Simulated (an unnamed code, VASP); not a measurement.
# Be15C8 (V_Be): VASP beside the unnamed code, part 2 of 2

One calculation is typed for both programs; each brings its own data sets. How far apart do they land? The cell is taken from a series of runs on this material, whose earlier steps may have relaxed, scaled, displaced or heated it; both programs get it as it stands.

VASP 6.6.1 and the unnamed code.

So far: Starting point; the unnamed code: single point, PBE0.

In doubt: a hybrid run on one k-point (step 2), which bears on gaps, levels and energies.

## (3) VASP: single point, PBE0

Level of this step: PBE0, spin-polarised from a ferromagnetic start; plane waves and PAW (Be, C) (VASP).

The same cell, functional and mesh now go to VASP, with its own data sets.

Lines of VASP's logs that name or quote its potential files are left out.

The run reads the wave functions of an earlier VASP run, which isn't shown here.

Contents of INCAR:

```
SYSTEM = Be15C8
PREC = Accurate
ENCUT = 520
EDIFF = 1E-06
NELM = 100
ISMEAR = 0
SIGMA = 0.01
LREAL = Auto
ALGO = Normal
LHFCALC = .TRUE.
AEXX = 0.25
GGA = PE
LASPH = .TRUE.
NELECT = 63
NBANDS = 67
ISPIN = 2
MAGMOM = 0.01 0 0.01 0 0 0 0.01 0.01 0 0 0 0 0.01 -0 -0 0.04 0.05 0.14 0.04 0.04 0.04 0.04 0.1
PRECFOCK = Fast
LORBIT = 11
LWAVE = .FALSE.
LCHARG = .FALSE.
ISIF = 2
NUPDOWN = 1
```

Contents of POSCAR:

```
Be15C8
1.0
    0.0000000000      4.3283941192      4.3283941192
    4.3283941192      0.0000000000      4.3283941192
    4.3283941192      4.3283941192      0.0000000000
Be C
15 8
Direct
    0.1688983545      0.1626840541      0.0666802973
    0.4653910167      0.3701795328      0.8216394725
    0.1957377359      0.2149773325      0.6036549829
    0.4255891937      0.8841742306      0.3480275845
    0.1353722422      0.5293325983      0.1651038357
    0.3199940119      0.8495012223      0.8352909930
    0.1703930160      0.6311092257      0.5441646955
    0.8465360533      0.3276194465      0.4361807413
    0.5737309676      0.1825674874      0.1462103738
    0.8712777583      0.3995388394      0.8719985284
    0.6093545420      0.0457888002      0.6784305818
    0.8951723831      0.8895525846      0.3302629777
    0.5878790182      0.5526941747      0.1821709156
    0.8410813835      0.8150504414      0.9086622292
    0.6389410199      0.6488773019      0.6053670623
    0.0450644117      0.0682321111      0.9541146383
    0.9399070870      0.9234528560      0.5745076412
    0.9209644303      0.4686968901      0.1032867024
    0.9847596280      0.5198530019      0.4924982269
    0.5051281689      0.0509657171      0.0098602327
    0.5091563761      0.0052699180      0.4850588491
    0.4834719281      0.5284283925      0.9707583083
    0.4852582786      0.5515766442      0.5075613973
```

Contents of KPOINTS:

```
Automatic mesh
0
Gamma
1 1 1
0 0 0
```

PAW data sets: Be and C (PBE family, release 64).

Started as:

```bash
export OMP_NUM_THREADS=3
mpirun -np 1 vasp_gam
```

Numbers of over 12 decimals in the logs are rounded to 6 here.

What it wrote:

```text
[banner, memory and clock lines left out]
running    1 mpi-ranks, on    1 nodes
 distrk:  each k-point on    1 cores,    1 groups
 distr:  one band on    1 cores,    1 groups
 Offloading initialized ...    1 GPUs detected
 POSCAR found type information on POSCAR BeC
 POSCAR found :  2 types and      23 ions
 LDA part: xc-table for (Slater+PW92), standard interpolation
 found WAVECAR, reading the header
 POSCAR, INCAR and KPOINTS ok, starting setup
 FFT: planning ... GRIDC
 FFT: planning ... GRID_SOFT
 FFT: planning ... GRID
 reading WAVECAR
 the WAVECAR file was read successfully
 initial charge from wavefunction
 entering main loop
       N       E                     dE             d eps       ncg     rms          rms(c)
DAV:   1    -0.130505976863E+03   -0.13051E+03   -0.14261E+00   312   0.523E+00    0.125E+00
DAV:   2    -0.130525787992E+03   -0.19811E-01   -0.52308E-02   328   0.766E-01    0.911E-01
DAV:   3    -0.130525766851E+03    0.21141E-04   -0.61149E-03   344   0.231E-01    0.520E-01
DAV:   4    -0.130525497938E+03    0.26891E-03   -0.19218E-03   336   0.124E-01    0.292E-01
DAV:   5    -0.130525375901E+03    0.12204E-03   -0.71260E-04   328   0.680E-02    0.170E-01
DAV:   6    -0.130525344194E+03    0.31707E-04   -0.27806E-04   336   0.389E-02    0.100E-01
DAV:   7    -0.130525337534E+03    0.66600E-05   -0.10989E-04   328   0.242E-02    0.589E-02
DAV:   8    -0.130525336678E+03    0.85588E-06   -0.44947E-05   320   0.155E-02    0.344E-02
DAV:   9    -0.130525337329E+03   -0.65117E-06   -0.19243E-05   328   0.952E-03    0.203E-02
DAV:  10    -0.130525338050E+03   -0.72064E-06   -0.82689E-06   248   0.565E-03
   1 F= -.13052534E+03 E0= -.13052534E+03  d E =-.769910E-31  mag=     1.0000
```

OUTCAR, selected parts (step 3):

```text
NELECT = 63

 ion  position               nearest neighbor table
   1  0.169  0.163  0.067-  16 1.66  20 1.71  18 1.76  10 2.15   2 2.20   4 2.33  12 2.37
   2  0.465  0.370  0.822-  23 1.65  20 1.66  22 1.70  15 1.98   9 2.00  11 2.17   1 2.20   5 2.30
                             8 2.36
   3  0.196  0.215  0.604-  19 1.68  21 1.71  16 1.78   6 1.95  10 2.07   7 2.32
   4  0.426  0.884  0.348-  23 1.69  20 1.71  21 1.72   9 1.99  15 2.04   7 2.23  13 2.27   1 2.33

  LATTYP: Found a face centered cubic cell.
 ALAT       =     8.6567882384

 Subroutine GETGRP returns: Found  1 space group operations
 (whereof  1 operations were pure point group operations)

The static configuration has the point symmetry C_1 .

 Found      1 irreducible k-points:

   k-points           NKPTS =      1   k-points in BZ     NKDIM =      1   number of bands    NBANDS=     67

   dimension x,y,z NGX =    48 NGY =   48 NGZ =   48
   dimension x,y,z NGXF=    96 NGYF=   96 NGZF=   96

   ENCUT  =  520.0 eV  38.22 Ry    6.18 a.u.  11.38 11.38 11.38*2*pi/ulx,y,z

 k-points in reciprocal lattice and weights: Automatic mesh
   0.00000000  0.00000000  0.00000000       1.000

  exchange ACFDT corr.  =         0.00000000  see jH, gK, PRB 81, 115126

 average (electrostatic) potential at core
       1 -29.5680       2 -29.6895       3 -29.9834       4 -29.8343       5 -30.3552
       6 -29.8286       7 -29.6389       8 -30.1442       9 -29.8266      10 -29.9990
      11 -29.8495      12 -30.0921      13 -30.2452      14 -29.7077      15 -29.4296
      16 -41.4723      17 -41.5909      18 -41.8243      19 -42.0230      20 -41.4217
      21 -41.7597      22 -41.6775      23 -41.5457

 E-fermi :   5.4076

 spin component 1
 k-point     1 :       0.0000    0.0000    0.0000
  band No.  band energies     occupation
    ...
     29       4.7153      1.00000
     30       5.0330      1.00000
     31       5.2332      1.00000
     32       5.6487      1.00000
     33       9.1416      0.00000
     34       9.8280      0.00000
     35      10.6102      0.00000
     36      12.2530      0.00000
     37      12.4531      0.00000
     38      12.5883      0.00000
    ...

 spin component 2
 k-point     1 :       0.0000    0.0000    0.0000
  band No.  band energies     occupation
    ...
     27       4.5162      1.00000
     28       4.5516      1.00000
     29       4.8475      1.00000
     30       5.2328      1.00000
     31       5.3265      1.00000
     32       8.0223      0.00000
     33       9.2418      0.00000
     34       9.8779      0.00000
     35      10.7355      0.00000
     36      12.2919      0.00000
    ...

  Total       27.3188979     27.3948256     35.8765089      1.2298153      0.7727049      6.7880518
  in kB      269.8754420    270.6255096    354.4135910     12.1489877      7.6333273     67.0571883
  external PRESSURE =     298.3048475 kB  Pullay stress =       0.0000000 kB

  energy-cutoff  :      520.00
  volume of cell :      162.18
      direct lattice vectors                 reciprocal lattice vectors
     0.000000000  4.328394119  4.328394119    -0.115516283  0.115516283  0.115516283
     4.328394119  0.000000000  4.328394119     0.115516283 -0.115516283  0.115516283
     4.328394119  4.328394119  0.000000000     0.115516283  0.115516283 -0.115516283

 POSITION                                       TOTAL-FORCE (eV/Angst)
 -----------------------------------------------------------------------------------
      0.99278      1.01968      1.43522        -0.072767      0.050600     -0.076230
      5.15866      5.57078      3.61668         0.065620      0.095479     -0.000045
      3.54336      3.46009      1.77774        -0.057526     -0.016120     -0.036698
      5.33346      3.34852      5.66917         0.029459      0.070072      0.047507
      3.00579      1.30058      2.87710         0.044149      0.052656      0.022529
      7.29244      5.00053      5.06204         0.026688      0.031745      0.007506
      5.08705      3.09289      3.46922         0.085200     -0.032726      0.012011
      3.30603      5.55210      5.08221        -0.074403      0.065230      0.043642
      1.42308      3.11619      3.27356        -0.043024     -0.011664     -0.034888
      5.50371      7.54559      5.50060        -0.071040     -0.013019     -0.077796
      3.13471      5.57404      2.83572        -0.061857      0.029652      0.015716
      5.27984      5.30417      7.72499         0.074555     -0.001071     -0.022183
      3.18079      3.33308      4.93685        -0.033086     -0.023595     -0.002347
      7.46091      7.57358      7.16839         0.000646     -0.075336      0.084696
      5.42886      5.38586      5.57419         0.017023     -0.020499      0.038856
      4.42512      4.32484      0.49039        -0.012814      0.005125      0.117189
      6.48376      6.55498      8.06536        -0.000686      0.020550     -0.107707
      2.47577      4.43336      6.01500         0.094471     -0.019175      0.022134
      4.38186      6.39415      6.51256        -0.100448     -0.011550     -0.065789
      0.26328      2.22907      2.40699         0.101307     -0.056632     -0.013868
      2.12234      4.30336      2.22664        -0.019589     -0.070923     -0.021150
      6.48907      6.29448      4.37990         0.000959     -0.073749      0.048229
      4.58437      4.29731      4.48783         0.007161      0.004951     -0.001314
 -----------------------------------------------------------------------------------
    total drift:                               -0.004883      0.005249      0.011756

  FREE ENERGIE OF THE ION-ELECTRON SYSTEM (eV)
  ---------------------------------------------------
  free  energy   TOTEN  =      -130.5253380496 eV

  energy  without entropy=     -130.5253380496  energy(sigma->0) =     -130.52533805

 total charge
# of ion       s       p       d       tot
------------------------------------------
    1        0.476   0.961   0.000   1.437
    2        0.497   1.109   0.000   1.607
    3        0.456   0.975   0.000   1.431
    4        0.457   0.989   0.000   1.446
    5        0.423   0.856   0.000   1.279
    6        0.494   1.014   0.000   1.509
    7        0.482   0.975   0.000   1.457
    8        0.408   0.863   0.000   1.271
    9        0.442   0.990   0.000   1.432
   10        0.422   0.922   0.000   1.345
   11        0.452   0.994   0.000   1.446
   12        0.407   0.833   0.000   1.239
   13        0.435   0.903   0.000   1.337
   14        0.441   0.890   0.000   1.331
   15        0.445   1.122   0.000   1.567
   16        0.834   1.754   0.000   2.587
   17        0.838   1.718   0.000   2.556
   18        0.811   1.791   0.000   2.602
   19        0.819   1.784   0.000   2.603
   20        0.812   1.830   0.000   2.642
   21        0.801   1.839   0.000   2.640
   22        0.814   1.826   0.000   2.640
   23        0.836   1.820   0.000   2.656
--------------------------------------------------
tot         13.303  28.758   0.000  42.061

 magnetization (x)
# of ion       s       p       d       tot
------------------------------------------
    1       -0.002   0.012   0.000   0.010
    2        0.000   0.013   0.000   0.013
    3        0.001   0.030   0.000   0.031
    4        0.000  -0.002   0.000  -0.002
    5       -0.001   0.004   0.000   0.003
    6       -0.000   0.005   0.000   0.005
    7       -0.000   0.023   0.000   0.023
    8       -0.002   0.017   0.000   0.016
    9       -0.000  -0.001   0.000  -0.001
   10       -0.003   0.002   0.000  -0.001
   11       -0.000   0.005   0.000   0.005
   12        0.000   0.001   0.000   0.001
   13       -0.001   0.018   0.000   0.017
   14       -0.002  -0.003   0.000  -0.005
   15       -0.002  -0.003   0.000  -0.004
   16        0.002   0.043   0.000   0.045
   17        0.004   0.054   0.000   0.058
   18        0.009   0.132   0.000   0.141
   19        0.004   0.037   0.000   0.041
   20        0.002   0.041   0.000   0.043
   21        0.005   0.042   0.000   0.047
   22        0.002   0.039   0.000   0.041
   23        0.005   0.108   0.000   0.113
--------------------------------------------------
tot          0.024   0.618   0.000   0.641
```

The run ends at a pressure of 29.83 GPa, with forces up to 0.12 eV/Å.

## (4) Side by side

Known differences besides the potentials themselves: exact exchange at q = 0 is treated differently, which shows on coarse meshes; VASP keeps PBE cores, the unnamed code makes them for the functional; fixed occupations in the unnamed code, narrow Gaussian smearing in VASP; the cutoff is 420 eV in the unnamed code and 520 eV in VASP (PREC = Accurate, projectors in real space); VASP takes a coarser grid for exact exchange (PRECFOCK = Fast); site moments are counted in spheres of each program's own size. Total energies have different zeros and are not compared.

Both answers:

```tsv
quantity	unnamed code	VASP	difference
total moment, fixed by the input (μB)	1.00	1.00	0.00
moment on C18 (μB)	0.14	0.14	0.00
moment on C23 (μB)	0.10	0.11	-0.01
moment on C17 (μB)	0.05	0.06	0.00
```

Forces on 8 of the 23 atoms, those with the largest forces and the largest differences (eV/Å; atoms numbered as in POSCAR):

```tsv
atom	unnamed code x, y, z	VASP x, y, z
Be1	-0.108, 0.036, -0.111	-0.073, 0.051, -0.076
Be2	0.096, 0.142, 0.008	0.066, 0.095, 0.000
Be7	0.129, -0.070, 0.017	0.085, -0.033, 0.012
Be11	-0.121, 0.082, 0.047	-0.062, 0.030, 0.016
Be14	-0.016, -0.134, 0.105	0.001, -0.075, 0.085
C16	0.010, 0.019, 0.166	-0.013, 0.005, 0.117
C19	-0.143, -0.016, -0.073	-0.100, -0.012, -0.066
C20	0.144, -0.077, -0.015	0.101, -0.057, -0.014
```

The forces differ by 28 meV/Å r.m.s., which is 52.9 % of the r.m.s. force of 0.052 eV/Å (both taken over all components). The cell carries a charge of -1 e against a uniform background, so its pressure also hangs on how the neutralising background is counted, and in a defect's cell a gap may be the spacing between its levels.

## (5) Results

* r.m.s. force difference (single point, PBE0): 28 meV/Å

The r.m.s. force difference is 28 meV/Å (single point, PBE0), beyond the 12 meV/Å picked in this series as the mark of a large difference. What causes the difference of the single point, PBE0 pair stays open here. How closely two codes agree says nothing of how well the functional describes the real material.

[Lines on the potential files, build, host, timing and source positions are cut from VASP's logs without a mark.]

[Logs are printed without paths, hosts, clocks, repeated set-up lines and the standing remarks that a program may print on its own settings, such as how far it seeks lower states.]

[Hosts, paths, dates, database ids (printed as entryN), source tags and the programs' standing remarks are cut or masked in the printed files.]

[VASP runs that did not converge can be left out without a line of their own.]
